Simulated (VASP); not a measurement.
# Shielding tensors and field gradients of PNF2

Wanted: the shieldings and field gradients at the nuclei of PNF2. The cell has space group Cmc2_1. The start is a cell from a database of measured crystal structures.

Main program and level: VASP 6.6.1; LDA; plane waves and PAW (P, F, N), in the first sound run; inputs show where later runs differ.

## 1. Starting point

Symmetry: Cmc2_1, No. 36, orthorhombic system. The conventional cell has a = 8.690 Å, b = 5.380 Å, c = 4.860 Å, α = 90.00°, β = 90.00°, γ = 90.00°. Nearest to P lie 2 F at 1.46 Å and 2 N at 1.46 to 1.52 Å. Nearest to F lie 1 P at 1.46 Å. Nearest to N lie 2 P at 1.46 to 1.52 Å. Farther neighbours and most contacts between anions are not listed.

Structure file:

```xyz
8
Lattice="4.3450 -2.6900 0.0000 4.3450 2.6900 0.0000 0.0000 0.0000 4.8600" Properties=species:S:1:pos:R:3 pbc="T T T"
P     4.3450   -1.9960    2.4300
P     4.3450    1.9960    0.0000
F     5.4312   -1.0814    2.0995
F     3.2587    1.0814    4.5295
F     3.2587   -1.0814    2.0995
F     5.4312    1.0814    4.5295
N     4.3450    2.2327    1.4434
N     4.3450   -2.2327    3.8734
```

## 2. Ground state

The next steps need an insulator, so the gap is checked first.

INCAR reads:

```
SYSTEM = PNF2
PREC = Accurate
ENCUT = 520
EDIFF = 1E-07
NELM = 100
ISMEAR = 0
SIGMA = 0.01
LREAL = .FALSE.
ALGO = Normal
GGA = CA
NBANDS = 32
LORBIT = 11
LWAVE = .FALSE.
LCHARG = .FALSE.
KPAR = 4
```

POSCAR reads:

```
PNF2
1.0
    4.3450000000     -2.6900000000      0.0000000000
    4.3450000000      2.6900000000      0.0000000000
    0.0000000000      0.0000000000      4.8600000000
P F N
2 4 2
Direct
    0.8710000000      0.1290000000      0.5000000000
    0.1290000000      0.8710000000      0.0000000000
    0.8260000000      0.4240000000      0.4320000000
    0.1740000000      0.5760000000      0.9320000000
    0.5760000000      0.1740000000      0.4320000000
    0.4240000000      0.8260000000      0.9320000000
    0.0850000000      0.9150000000      0.2970000000
    0.9150000000      0.0850000000      0.7970000000
```

KPOINTS reads:

```
Automatic mesh
0
Gamma
4 4 4
0 0 0
```

Potentials, in the order of the species: P, F and N (PBE family, release 64).

The run is started by

```bash
$ mpirun -np 4 vasp_std
```

What it wrote:

```text
[banner, memory and clock lines left out]
running    4 mpi-ranks, on    1 nodes
 distrk:  each k-point on    1 cores,    4 groups
 distr:  one band on    1 cores,    1 groups

 POSCAR found type information on POSCAR P F N
 POSCAR found :  3 types and       8 ions
|                                                                             |
|               ----> ADVICE to this user running VASP <----                  |
|                                                                             |
|     You enforced a specific xc type in the INCAR file but a different       |
|     [... a line on the potential file left out ...]
|     I HOPE YOU KNOW WHAT YOU ARE DOING!                                     |
|                                                                             |

 LDA part: xc-table for (Slater(with rela. corr.)+CA(PZ))
 , standard interpolation
 POSCAR, INCAR and KPOINTS ok, starting setup
 FFT: planning ... GRIDC
 FFT: planning ... GRID_SOFT
 FFT: planning ... GRID
 WAVECAR not read
 entering main loop
       N       E                     dE             d eps       ncg     rms          rms(c)
DAV:   1     0.326229998424E+03    0.32623E+03   -0.26039E+04  1344   0.139E+03
DAV:   2    -0.404554868866E+02   -0.36669E+03   -0.35719E+03  1736   0.339E+02
DAV:   3    -0.594673047747E+02   -0.19012E+02   -0.18931E+02  1680   0.828E+01
DAV:   4    -0.596772200008E+02   -0.20992E+00   -0.20978E+00  1624   0.972E+00
DAV:   5    -0.596805654276E+02   -0.33454E-02   -0.33447E-02  1680   0.117E+00    0.329E+01
DAV:   6    -0.525543810181E+02    0.71262E+01   -0.20164E+01  1536   0.263E+01    0.171E+01
DAV:   7    -0.524133635269E+02    0.14102E+00   -0.26178E+00  1680   0.879E+00    0.527E+00
DAV:   8    -0.523479607779E+02    0.65403E-01   -0.25612E-01  1568   0.286E+00    0.227E+00
DAV:   9    -0.523373022372E+02    0.10659E-01   -0.26517E-02  1672   0.117E+00    0.262E-01
DAV:  10    -0.523375831481E+02   -0.28091E-03   -0.51312E-03  1584   0.395E-01    0.148E-01
DAV:  11    -0.523376092128E+02   -0.26065E-04   -0.10522E-03  1656   0.234E-01    0.696E-02
DAV:  12    -0.523375917545E+02    0.17458E-04   -0.17631E-04  1656   0.912E-02    0.223E-02
DAV:  13    -0.523375857027E+02    0.60519E-05   -0.69484E-05  1656   0.521E-02    0.121E-02
DAV:  14    -0.523375859263E+02   -0.22366E-06   -0.60491E-06  1640   0.172E-02    0.382E-03
DAV:  15    -0.523375860205E+02   -0.94205E-07   -0.21343E-07  1480   0.292E-03
   1 F= -.52337586E+02 E0= -.52337586E+02  d E =-.732155E-55
```

Run time: 15 s. Hardware: 4 MPI ranks of Intel Xeon 6975P-C (Granite Rapids), shared host; peak memory 0.86 GiB; 59 s of CPU time.

The logs omit lines about the potential files and the build; timing stands in the text.

Parts of OUTCAR (step 2):

```text
ion  position               nearest neighbor table
   1  0.871  0.129  0.500-   3 1.46   5 1.46   8 1.46   7 1.52   2 2.80   2 2.80
   2  0.129  0.871  0.000-   4 1.46   6 1.46   7 1.46   8 1.52   1 2.80   1 2.80
   3  0.826  0.424  0.432-   1 1.46
   4  0.174  0.576  0.932-   2 1.46
   5  0.576  0.174  0.432-   1 1.46
   6  0.424  0.826  0.932-   2 1.46
   7  0.085  0.915  0.297-   2 1.46   1 1.52
   8  0.915  0.085  0.797-   1 1.46   2 1.52

  LATTYP: Found a base centered orthorhombic cell.
 ALAT       =     5.3800000000
 B/A-ratio  =     1.6152416357
 C/A-ratio  =     0.9033457249

 Subroutine GETGRP returns: Found  4 space group operations
 (whereof  2 operations were pure point group operations)

The static configuration has the point symmetry C_1h.
 The point group associated with its full space group is C_2v.

 Found     21 irreducible k-points:

   k-points           NKPTS =     21   k-points in BZ     NKDIM =     21   number of bands    NBANDS=     32

   dimension x,y,z NGX =    40 NGY =   40 NGZ =   36
   dimension x,y,z NGXF=    80 NGYF=   80 NGZF=   72

   ENCUT  =  520.0 eV  38.22 Ry    6.18 a.u.   9.50  9.50  9.04*2*pi/ulx,y,z

   NELECT =      48.0000    total number of electrons

 k-points in reciprocal lattice and weights: Automatic mesh
   0.00000000  0.00000000  0.00000000       0.016
   0.25000000  0.00000000  0.00000000       0.062
   0.50000000  0.00000000  0.00000000       0.031
   0.25000000  0.25000000  0.00000000       0.031
   0.50000000  0.25000000  0.00000000       0.062
  -0.25000000  0.25000000  0.00000000       0.031
   0.50000000  0.50000000  0.00000000       0.016
   0.00000000  0.00000000  0.25000000       0.031
   0.25000000  0.00000000  0.25000000       0.125
[...]
-0.25000000  0.25000000  0.50000000       0.031
   0.50000000  0.50000000  0.50000000       0.016

 average (electrostatic) potential at core
       1 -89.3062       2 -89.3062       3 -80.0313       4 -80.0313       5 -80.0313
       6 -80.0313       7 -66.5466       8 -66.5466

 E-fermi :  -0.3449

 k-point     1 :       0.0000    0.0000    0.0000
  band No.  band energies     occupation
    ...
     20      -4.3141      2.00000
     21      -2.7670      2.00000
     22      -2.2360      2.00000
     23      -0.7668      2.00000
     24      -0.4550      2.00000
     25       5.5383      0.00000
     26       6.3002      0.00000
     27       8.6366      0.00000
     28       9.4013      0.00000
     29      10.7978      0.00000
    ...

 k-point     2 :       0.2500    0.0000    0.0000
  band No.  band energies     occupation
    ...
     20      -4.3287      2.00000
     21      -2.8792      2.00000
     22      -2.1674      2.00000
     23      -0.7358      2.00000
     24      -0.4964      2.00000
     25       6.1265      0.00000
     26       6.2910      0.00000
     27       8.4491      0.00000
     28       9.5907      0.00000
     29       9.6965      0.00000
    ...

 k-point     3 :       0.5000    0.0000    0.0000
  band No.  band energies     occupation
    ...
     20      -4.3270      2.00000
     21      -2.9724      2.00000
     22      -2.0946      2.00000
     23      -0.7047      2.00000
     24      -0.5368      2.00000
     25       6.1521      0.00000
     26       7.2468      0.00000
     27       8.0511      0.00000
     28       8.8941      0.00000
     29       9.8592      0.00000
    ...

  Total       16.7799776     14.7637279     18.4864028      0.0000000      0.0000000      0.0000000
  in kB      236.6429837    208.2084204    260.7081862      0.0000000      0.0000000      0.0000000
  external PRESSURE =     235.1865301 kB  Pullay stress =       0.0000000 kB

  energy-cutoff  :      520.00
  volume of cell :      113.61
      direct lattice vectors                 reciprocal lattice vectors
     4.345000000 -2.690000000  0.000000000     0.115074799 -0.185873606  0.000000000
     4.345000000  2.690000000  0.000000000     0.115074799  0.185873606  0.000000000
     0.000000000  0.000000000  4.860000000     0.000000000  0.000000000  0.205761317

 POSITION                                       TOTAL-FORCE (eV/Angst)
 -----------------------------------------------------------------------------------
      4.34500     -1.99598      2.43000         0.000000     -1.964441     -1.507068
      4.34500      1.99598      0.00000         0.000000      1.964441     -1.507068
      5.43125     -1.08138      2.09952         4.071489      2.777235     -1.040531
      3.25875      1.08138      4.52952        -4.071489     -2.777235     -1.040531
      3.25875     -1.08138      2.09952        -4.071489      2.777235     -1.040531
      5.43125      1.08138      4.52952         4.071489     -2.777235     -1.040531
      4.34500      2.23270      1.44342         0.000000     -0.529652      3.588129
      4.34500     -2.23270      3.87342         0.000000      0.529652      3.588129
 -----------------------------------------------------------------------------------
    total drift:                               -0.000001     -0.000000      0.000828

  FREE ENERGIE OF THE ION-ELECTRON SYSTEM (eV)
  ---------------------------------------------------
  free  energy   TOTEN  =       -52.3375860205 eV

  energy  without entropy=      -52.3375860205  energy(sigma->0) =      -52.33758602

 total charge
# of ion       s       p       d       tot
------------------------------------------
    1        0.944   1.692   0.000   2.636
    2        0.944   1.692   0.000   2.636
    3        1.748   4.464   0.000   6.212
    4        1.748   4.464   0.000   6.212
    5        1.748   4.464   0.000   6.212
    6        1.748   4.464   0.000   6.212
    7        1.238   2.903   0.000   4.142
    8        1.238   2.903   0.000   4.142
--------------------------------------------------
tot         11.356  27.046   0.000  38.402

[... 3 further parts left out ...]
```

The gap is read on the k-mesh alone, so it is an upper bound where the band edges lie off the mesh. The PAW data sets were made with PBE, though LDA sets exist; this is a small mismatch.

A gap read on the k-mesh alone can miss the band edges.

Numbers from this step:

```
free energy (TOTEN)            : -52.3376 eV
Fermi energy                   : -0.3449 eV
pressure                       : 23.52 GPa
gap on the k-mesh              : 5.992 eV
least direct gap on the k-mesh : 5.993 eV
```

The cell has a gap of 5.99 eV on this mesh and a pressure of +23.5 GPa, which holds the misfit of the given cell and coordinates with this functional, and any error of cutoff, mesh and data sets. Forces of up to 5.0 eV/Å remain in these settings, so the given coordinates are far from this level's minimum.

(Part 1 of 5 ends here.)

[Lines on the potential files, build, host, timing and source positions are cut from VASP's logs without a mark.]

[Logs are printed without paths, hosts, clocks, repeated set-up lines and the standing remarks that a program may print on its own settings, such as how far it seeks lower states.]

[Hosts, paths, dates, database ids (printed as entryN), source tags and the programs' standing remarks are cut or masked in the printed files.]
